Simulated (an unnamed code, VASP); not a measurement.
# BeSe in two plane-wave programs, part 2 of 2

Wanted: the spread between two codes on one cell, functional and k mesh.

VASP 6.6.1 and the unnamed code.

So far: The structure; the unnamed code: zone-centre phonons, LDA.

The database entry behind the starting cell differs from later determinations by our own check (about 1.3 % short), so it need not match the best structure at ambient conditions.

## 3. VASP: zone-centre phonons, LDA

Level of this step: LDA; plane waves and PAW (Se, Be) (VASP).

The same cell, functional (in two slightly different forms) and mesh now go to VASP, with its own data sets and cutoff.

Lines of VASP's logs that name or quote its potential files are left out.

File INCAR:

```
SYSTEM = BeSe
PREC = Accurate
ENCUT = 500
EDIFF = 1E-08
NELM = 100
ISMEAR = 0
SIGMA = 0.03
LREAL = .FALSE.
ALGO = Normal
GGA = CA
NBANDS = 10
LORBIT = 11
LWAVE = .FALSE.
LCHARG = .FALSE.
KPAR = 4
IBRION = 8
LEPSILON = .TRUE.
LPEAD = .TRUE.
ISIF = 2
```

File POSCAR:

```
BeSe
1.0
    0.0000000000      2.5181139219      2.5181139219
    2.5181139219      0.0000000000      2.5181139219
    2.5181139219      2.5181139219      0.0000000000
Se Be
1 1
Direct
    0.7500000000      0.7500000000      0.7500000000
    0.0000000000      0.0000000000      0.0000000000
```

File KPOINTS:

```
Automatic mesh
0
Gamma
14 14 14
0 0 0
```

Potentials, in the order of the species: Se and Be (LDA family, release 64).

The run is started by

```bash
$ mpirun -np 4 vasp_std
```

Numbers of over 12 decimals in the logs are rounded to 6 here.

What it wrote:

```text
[banner, memory and clock lines left out]
running    4 mpi-ranks, on    1 nodes
 distrk:  each k-point on    1 cores,    4 groups
 distr:  one band on    1 cores,    1 groups

 POSCAR found type information on POSCAR SeBe
 POSCAR found :  2 types and       2 ions
 LDA part: xc-table for (Slater(with rela. corr.)+CA(PZ))
 , standard interpolation
 POSCAR, INCAR and KPOINTS ok, starting setup
 FFT: planning ... GRIDC
 FFT: planning ... GRID_SOFT
 FFT: planning ... GRID
 WAVECAR not read
 entering main loop
       N       E                     dE             d eps       ncg     rms          rms(c)
DAV:   1     0.199149315122E+02    0.19915E+02   -0.36718E+03  2080   0.661E+02
DAV:   2    -0.917429281844E+01   -0.29089E+02   -0.27936E+02  2842   0.106E+02
DAV:   3    -0.102246855977E+02   -0.10504E+01   -0.10491E+01  2522   0.220E+01
DAV:   4    -0.102289783172E+02   -0.42927E-02   -0.42924E-02  2604   0.156E+00
DAV:   5    -0.102289893330E+02   -0.11016E-04   -0.11016E-04  2492   0.742E-02    0.383E+00
DAV:   6    -0.100691951470E+02    0.15979E+00   -0.90792E-02  2334   0.149E+00    0.230E+00
DAV:   7    -0.100022339700E+02    0.66961E-01   -0.14468E-01  2386   0.191E+00    0.269E-01
DAV:   8    -0.100023841529E+02   -0.15018E-03   -0.29196E-03  2344   0.367E-01    0.174E-02
DAV:   9    -0.100023868869E+02   -0.27340E-05   -0.16051E-05  2652   0.317E-02    0.187E-02
DAV:  10    -0.100023880040E+02   -0.11171E-05   -0.14403E-06  2422   0.835E-03    0.524E-03
DAV:  11    -0.100023879657E+02    0.38275E-07   -0.77779E-08  2514   0.187E-03    0.371E-04
DAV:  12    -0.100023879690E+02   -0.32402E-08   -0.28983E-09  1926   0.366E-04
   1 F= -.10002388E+02 E0= -.10002388E+02  d E =-.187197E-16
 Linear response reoptimize wavefunctions to high precision
DAV:   1    -0.100023879689E+02    0.23192E-10   -0.26923E-10  1900   0.107E-04
 Linear response to external field (no local field effect), progress :
  Direction:   1
       N       E                     dE             d eps       ncg     rms          rms(c)
RMM:   1    -0.587622253444E+00   -0.58762E+00   -0.21731E+00  1214   0.289E+00
RMM:   2    -0.589430111412E+00   -0.18079E-02   -0.44734E-03  1248   0.356E-01
RMM:   3    -0.589440500493E+00   -0.10389E-04   -0.24205E-05  1248   0.244E-02
RMM:   4    -0.589440576713E+00   -0.76220E-07   -0.18719E-07  1247   0.207E-03
RMM:   5    -0.589440577012E+00   -0.29894E-09   -0.70832E-09   912   0.221E-04
 change of polarisation eV/A/(eV/A) component  1 :     1.179     0.565     0.133
 dielectric tensor                  component  1 :     7.680     3.204     0.751
 Linear response to external field (no local field effect), progress :
  Direction:   2
       N       E                     dE             d eps       ncg     rms          rms(c)
RMM:   1    -0.624607794912E+00   -0.62461E+00   -0.23254E+00  1211   0.297E+00
RMM:   2    -0.625330455039E+00   -0.72266E-03   -0.51812E-03  1248   0.381E-01
RMM:   3    -0.625341105667E+00   -0.10651E-04   -0.26320E-05  1248   0.257E-02
RMM:   4    -0.625341191145E+00   -0.85478E-07   -0.19726E-07  1247   0.215E-03
RMM:   5    -0.625341191422E+00   -0.27661E-09   -0.40547E-09   924   0.223E-04
 change of polarisation eV/A/(eV/A) component  2 :     0.566     1.251    -0.189
 dielectric tensor                  component  2 :     3.205     8.087    -1.070
 Linear response to external field (no local field effect), progress :
  Direction:   3
       N       E                     dE             d eps       ncg     rms          rms(c)
RMM:   1    -0.288905334950E+00   -0.28891E+00   -0.95194E-01  1221   0.214E+00
RMM:   2    -0.289164860576E+00   -0.25953E-03   -0.28743E-03  1248   0.288E-01
RMM:   3    -0.289172841375E+00   -0.79808E-05   -0.20874E-05  1248   0.219E-02
RMM:   4    -0.289172834040E+00    0.73358E-08   -0.16738E-07  1245   0.192E-03
RMM:   5    -0.289172834352E+00   -0.31226E-09   -0.66281E-10   845   0.206E-04
 change of polarisation eV/A/(eV/A) component  3 :     0.133    -0.189     0.578
 dielectric tensor                  component  3 :     0.751    -1.071     4.277
 Linear response to external field, progress :
  Direction:   1
       N       E                     dE             d eps       ncg     rms          rms(c)
RMM:   1    -0.500358651991E+00   -0.50036E+00   -0.18167E+00  4975   0.266E+00
RMM:   2    -0.501299643636E+00   -0.94099E-03   -0.41642E-03  5136   0.342E-01    0.124E+00
RMM:   3    -0.472513765824E+00    0.28786E-01   -0.19906E-02 13850   0.681E-01    0.663E-01
RMM:   4    -0.485445805016E+00   -0.12932E-01   -0.16346E-02 19502   0.635E-01    0.123E-01
RMM:   5    -0.492362051789E+00   -0.69162E-02   -0.29145E-04 13733   0.107E-01    0.249E-02
RMM:   6    -0.492382655416E+00   -0.20604E-04   -0.26610E-06 16001   0.104E-02    0.126E-02
RMM:   7    -0.492561496366E+00   -0.17884E-03   -0.17665E-07 15769   0.379E-03    0.554E-04
RMM:   8    -0.492571316938E+00   -0.98206E-05   -0.82820E-09 16492   0.480E-04    0.486E-04
RMM:   9    -0.492571014453E+00    0.30248E-06   -0.40206E-08 15515   0.126E-04    0.131E-05
RMM:  10    -0.492570823159E+00    0.19129E-06    0.56902E-09 11606   0.386E-05    0.850E-06
 change of polarisation eV/A/(eV/A) component  1 :     0.910     0.185     0.113
 dielectric tensor                  component  1 :     6.158     1.046     0.643
 Linear response to external field, progress :
  Direction:   2
       N       E                     dE             d eps       ncg     rms          rms(c)
RMM:   1    -0.500354143691E+00   -0.50035E+00   -0.18166E+00  4975   0.266E+00
RMM:   2    -0.501299532542E+00   -0.94539E-03   -0.41753E-03  5136   0.342E-01    0.124E+00
RMM:   3    -0.472515957234E+00    0.28784E-01   -0.19931E-02 13876   0.681E-01    0.663E-01
RMM:   4    -0.485445950496E+00   -0.12930E-01   -0.16345E-02 19511   0.635E-01    0.123E-01
RMM:   5    -0.492361211633E+00   -0.69153E-02   -0.29104E-04 13735   0.107E-01    0.249E-02
RMM:   6    -0.492383143195E+00   -0.21932E-04   -0.26605E-06 15996   0.104E-02    0.125E-02
RMM:   7    -0.492562177731E+00   -0.17903E-03   -0.17065E-07 15774   0.377E-03    0.552E-04
RMM:   8    -0.492571629458E+00   -0.94517E-05    0.18570E-09 16499   0.479E-04    0.487E-04
RMM:   9    -0.492571394012E+00    0.23545E-06   -0.32701E-08 15518   0.124E-04    0.128E-05
RMM:  10    -0.492571217459E+00    0.17655E-06    0.13854E-08 11591   0.383E-05    0.864E-06
 change of polarisation eV/A/(eV/A) component  2 :     0.129     0.910     0.125
 dielectric tensor                  component  2 :     0.729     6.158     0.706
 Linear response to external field, progress :
  Direction:   3
       N       E                     dE             d eps       ncg     rms          rms(c)
RMM:   1    -0.500359272428E+00   -0.50036E+00   -0.18167E+00  4975   0.266E+00
RMM:   2    -0.501299666770E+00   -0.94039E-03   -0.41707E-03  5136   0.342E-01    0.124E+00
RMM:   3    -0.472514257397E+00    0.28785E-01   -0.19902E-02 13838   0.681E-01    0.663E-01
RMM:   4    -0.485446346329E+00   -0.12932E-01   -0.16345E-02 19499   0.635E-01    0.123E-01
RMM:   5    -0.492362400670E+00   -0.69161E-02   -0.29152E-04 13736   0.107E-01    0.249E-02
RMM:   6    -0.492383634384E+00   -0.21234E-04   -0.26833E-06 16003   0.104E-02    0.126E-02
RMM:   7    -0.492562127317E+00   -0.17849E-03   -0.17835E-07 15773   0.379E-03    0.554E-04
RMM:   8    -0.492571811751E+00   -0.96844E-05    0.81247E-09 16497   0.480E-04    0.486E-04
RMM:   9    -0.492571812320E+00   -0.56893E-09    0.74275E-10 15540   0.125E-04    0.127E-05
 change of polarisation eV/A/(eV/A) component  3 :     0.110     0.188     0.910
 dielectric tensor                  component  3 :     0.624     1.065     6.158
 Linear response DOF=           2
 Linear response progress:
  Degree of freedom:   1/  2
       N       E                     dE             d eps       ncg     rms          rms(c)
RMM:   1    -0.793353931894E-01   -0.79335E-01    0.72123E-02 18906   0.163E+00
RMM:   2    -0.788675048045E-01    0.46789E-03   -0.13142E-03 13878   0.242E-01    0.102E-01
RMM:   3    -0.791592593353E-01   -0.29175E-03   -0.68581E-05 14590   0.389E-02    0.575E-02
RMM:   4    -0.797207074037E-01   -0.56145E-03   -0.62358E-05 14247   0.368E-02    0.861E-03
RMM:   5    -0.797180430148E-01    0.26644E-05   -0.44512E-06 14708   0.653E-03    0.393E-03
RMM:   6    -0.797146633227E-01    0.33797E-05   -0.76015E-08 15316   0.751E-04    0.321E-03
RMM:   7    -0.797086363000E-01    0.60270E-05    0.13791E-07 15142   0.482E-04    0.755E-04
RMM:   8    -0.797067293530E-01    0.19069E-05    0.37919E-08 15422   0.146E-04    0.183E-04
RMM:   9    -0.797062913916E-01    0.43796E-06    0.27896E-09 14799   0.734E-05    0.289E-05
RMM:  10    -0.797062716108E-01    0.19781E-07   -0.15039E-08 16044   0.437E-05    0.360E-06
RMM:  11    -0.797062674388E-01    0.41719E-08   -0.45207E-08 14935   0.364E-05    0.722E-07
 first order change of Fermi-energy   0.23891E-03
 force on displaced ion       1 direction 1 :  -8.758   0.000   0.000
 Born effective charge ion    1 direction 1 :  -1.437   0.000   0.000
 Linear response progress:
  Degree of freedom:   2/  2
       N       E                     dE             d eps       ncg     rms          rms(c)
RMM:   1    -0.104300241156E-01   -0.10430E-01   -0.90811E-03 20362   0.598E-01
RMM:   2    -0.896843395357E-02    0.14616E-02   -0.32384E-04 13701   0.133E-01    0.672E-02
RMM:   3    -0.894847317028E-02    0.19961E-04   -0.88904E-06 14434   0.371E-02    0.369E-02
RMM:   4    -0.903500953769E-02   -0.86536E-04   -0.28995E-05 14014   0.414E-02    0.333E-03
RMM:   5    -0.903578629587E-02   -0.77676E-06    0.62151E-06 14866   0.513E-03    0.705E-04
RMM:   6    -0.903628089166E-02   -0.49460E-06   -0.36313E-07 14692   0.545E-04    0.320E-04
RMM:   7    -0.903539317041E-02    0.88772E-06   -0.39272E-07 14985   0.332E-04    0.395E-05
RMM:   8    -0.903539001155E-02    0.31589E-08    0.66961E-08 15293   0.564E-05    0.124E-05
 first order change of Fermi-energy   0.42254E-04
 force on displaced ion       2 direction 1 :  -8.758   0.000   0.000
 Born effective charge ion    2 direction 1 :   1.437   0.000   0.000
 Born effective charges drift removed
 Linear response finished
```

From OUTCAR (step 3):

```text
ion  position               nearest neighbor table
   1  0.750  0.750  0.750-   2 2.18   2 2.18   2 2.18   2 2.18
   2  0.000  0.000  0.000-   1 2.18   1 2.18   1 2.18   1 2.18

  LATTYP: Found a face centered cubic cell.
 ALAT       =     5.0362278438

 Subroutine GETGRP returns: Found 24 space group operations
 (whereof 24 operations were pure point group operations)

The static configuration has the point symmetry T_d .

 Found    104 irreducible k-points:

   k-points           NKPTS =    104   k-points in BZ     NKDIM =    104   number of bands    NBANDS=     10

   dimension x,y,z NGX =    28 NGY =   28 NGZ =   28
   dimension x,y,z NGXF=    56 NGYF=   56 NGZF=   56

   ENCUT  =  500.0 eV  36.75 Ry    6.06 a.u.   6.49  6.49  6.49*2*pi/ulx,y,z

   NELECT =       8.0000    total number of electrons

 k-points in reciprocal lattice and weights: Automatic mesh
   0.00000000  0.00000000  0.00000000       0.000
   0.07142857  0.00000000  0.00000000       0.003
   0.14285714  0.00000000  0.00000000       0.003
   0.21428571  0.00000000  0.00000000       0.003
   0.28571429  0.00000000  0.00000000       0.003
   0.35714286  0.00000000  0.00000000       0.003
   0.42857143  0.00000000  0.00000000       0.003
   0.50000000  0.00000000  0.00000000       0.001
   0.07142857  0.07142857  0.00000000       0.002
[...]
-0.28571429  0.42857143  0.21428571       0.009
  -0.28571429  0.50000000  0.21428571       0.004

 average (electrostatic) potential at core
       1 -59.6280       2 -32.4784

  Total        0.5384924      0.5384924      0.5384924      0.0000000     -0.0000000     -0.0000000
  in kB       27.0168085     27.0168085     27.0168085      0.0000000     -0.0000000     -0.0000000
  external PRESSURE =      27.0168085 kB  Pullay stress =       0.0000000 kB

  energy-cutoff  :      500.00
  volume of cell :       31.93
      direct lattice vectors                 reciprocal lattice vectors
     0.000000000  2.518113922  2.518113922    -0.198561310  0.198561310  0.198561310
     2.518113922  0.000000000  2.518113922     0.198561310 -0.198561310  0.198561310
     2.518113922  2.518113922  0.000000000     0.198561310  0.198561310 -0.198561310

 POSITION                                       TOTAL-FORCE (eV/Angst)
 -----------------------------------------------------------------------------------
      3.77717      3.77717      3.77717        -0.000000     -0.000000      0.000000
      0.00000      0.00000      0.00000         0.000000      0.000000     -0.000000
 -----------------------------------------------------------------------------------
    total drift:                                0.000000      0.000000      0.000000

 MACROSCOPIC STATIC DIELECTRIC TENSOR (including local field effects in DFT)
 ------------------------------------------------------
           6.158107    -0.000000    -0.000000
           0.000000     6.158107    -0.000000
           0.000000     0.000000     6.158107
 ------------------------------------------------------

 PIEZOELECTRIC TENSOR (including local field effects)  for field in x, y, z        (C/m^2)
          XX          YY          ZZ          XY          YZ          ZX
  --------------------------------------------------------------------------------
  x    -0.00000     0.00000    -0.00000     0.00000     0.56948     0.00000
  y    -0.00000    -0.00000     0.00000     0.00000     0.00000     0.56948
  z    -0.00000    -0.00000     0.00000     0.56948     0.00000     0.00000

 BORN EFFECTIVE CHARGES (including local field effects) (in |e|, cummulative output)
 ---------------------------------------------------------------------------------
 ion    1
    1    -1.43765     0.00000     0.00000
    2    -0.00000    -1.43765    -0.00000
    3     0.00000    -0.00000    -1.43765
 ion    2
    1     1.43765    -0.00000    -0.00000
    2     0.00000     1.43765     0.00000
    3    -0.00000     0.00000     1.43765

 Eigenvectors and eigenvalues of the dynamical matrix
 ----------------------------------------------------

   1 f  =   16.266224 THz   102.203701 2PiTHz  542.582835 cm-1    67.271668 meV
             X         Y         Z           dx          dy          dz
      3.777171  3.777171  3.777171    -0.320082    0.000000    0.000000
      0.000000  0.000000  0.000000     0.947390    0.000000    0.000000

   2 f  =   16.266224 THz   102.203701 2PiTHz  542.582835 cm-1    67.271668 meV
             X         Y         Z           dx          dy          dz
      3.777171  3.777171  3.777171     0.000000    0.000000   -0.320082
      0.000000  0.000000  0.000000     0.000000    0.000000    0.947390

   3 f  =   16.266224 THz   102.203701 2PiTHz  542.582835 cm-1    67.271668 meV
             X         Y         Z           dx          dy          dz
      3.777171  3.777171  3.777171    -0.000000    0.320082    0.000000
      0.000000  0.000000  0.000000     0.000000   -0.947390    0.000000

   4 f/i=    0.000016 THz     0.000099 2PiTHz    0.000524 cm-1     0.000065 meV
             X         Y         Z           dx          dy          dz
      3.777171  3.777171  3.777171     0.947390    0.000000    0.000000
      0.000000  0.000000  0.000000     0.320082    0.000000    0.000000

   5 f/i=    0.000016 THz     0.000099 2PiTHz    0.000524 cm-1     0.000065 meV
             X         Y         Z           dx          dy          dz
      3.777171  3.777171  3.777171     0.000000    0.000000    0.947390
      0.000000  0.000000  0.000000     0.000000    0.000000    0.320082

   6 f/i=    0.000016 THz     0.000099 2PiTHz    0.000524 cm-1     0.000065 meV
             X         Y         Z           dx          dy          dz
      3.777171  3.777171  3.777171    -0.000000   -0.947390    0.000000
      0.000000  0.000000  0.000000     0.000000   -0.320082    0.000000

 MACROSCOPIC STATIC DIELECTRIC TENSOR IONIC CONTRIBUTION
 ------------------------------------------------------
           1.337268    -0.000000    -0.000000
          -0.000000     1.337268     0.000000
          -0.000000     0.000000     1.337268
 ------------------------------------------------------

 ELASTIC MODULI CONTR FROM IONIC RELAXATION (kBar)
 Direction    XX          YY          ZZ          XY          YZ          ZX
 --------------------------------------------------------------------------------
 XX           0.0000      0.0000      0.0000      0.0000      0.0000      0.0000
 YY           0.0000      0.0000      0.0000      0.0000      0.0000      0.0000
 ZZ           0.0000      0.0000      0.0000      0.0000      0.0000      0.0000
 XY           0.0000      0.0000      0.0000   -190.7188      0.0000      0.0000
 YZ           0.0000      0.0000      0.0000      0.0000   -190.7188      0.0000
 ZX           0.0000      0.0000      0.0000      0.0000      0.0000   -190.7188
 --------------------------------------------------------------------------------

 PIEZOELECTRIC TENSOR IONIC CONTR  for field in x, y, z        (C/m^2)
          XX          YY          ZZ          XY          YZ          ZX
  --------------------------------------------------------------------------------
  x     0.00000     0.00000     0.00000     0.00000    -0.47520     0.00000
  y     0.00000     0.00000     0.00000    -0.00000    -0.00000    -0.47520
  z     0.00000     0.00000     0.00000    -0.47520     0.00000    -0.00000
```

The gap is read on the k-mesh alone, so it is an upper bound where the band edges lie off the mesh. Energies printed during the response cycles are not total energies of the cell.

## 4. Side by side

Known differences besides the PAW data sets themselves: the two LDA forms differ slightly; the data sets hold 18 valence electrons in the unnamed code (default PAW (the set named soft_2) files) and 8 in VASP; the cutoff is 420 eV in the unnamed code and 500 eV in VASP; the unnamed code makes its cores anew for this functional, VASP keeps those of its LDA data sets. Total energies have different zeros and are not compared.

The two programs side by side:

```tsv
quantity	unnamed code	VASP	difference
ε∞ xx	6.15	6.16	-0.10 %
ε∞ yy	6.15	6.16	-0.10 %
ε∞ zz	6.15	6.16	-0.10 %
Born charge of Se1 (mean of the diagonal) (e)	-1.44	-1.44	-0.01
Born charge of Be2 (mean of the diagonal) (e)	1.44	1.44	+0.01
mode 4 to 6 (cm⁻¹)	541.5	542.6	-0.21 %
```

## 5. Further runs

An all-electron run, which needs no data sets, serves as referee.

```tsv
run	difference in mode 4 to 6 (%)
as above	-0.21
The unnamed code's all-electron LAPW method	-0.17
```

The further unnamed-code run took 53 s on 4 threads of Arm Neoverse V1, shared host.

## 6. Summary of results

```
difference in mode 4 to 6 (zone-centre phonons, LDA) : -0.21 %
```

The difference in mode 4 to 6 is -0.21 % (zone-centre phonons, LDA), within the 3 % picked in this series as the mark of a large difference. For zone-centre phonons, LDA: no further run halves the difference in mode 4 to 6; only the unnamed code's side was varied. The all-electron run, which needs no data set, lies 0.17 % from VASP and 0.041 % from the unnamed code's PAW result, so it sides with the unnamed code. Differences of this kind measure data sets and numerical settings, not the functional's error against experiment.

[Lines on the potential files, build, host, timing and source positions are cut from VASP's logs without a mark.]

[Logs are printed without paths, hosts, clocks, repeated set-up lines and the standing remarks that a program may print on its own settings, such as how far it seeks lower states.]

[Hosts, paths, dates, database ids (printed as entryN), source tags and the programs' standing remarks are cut or masked in the printed files.]
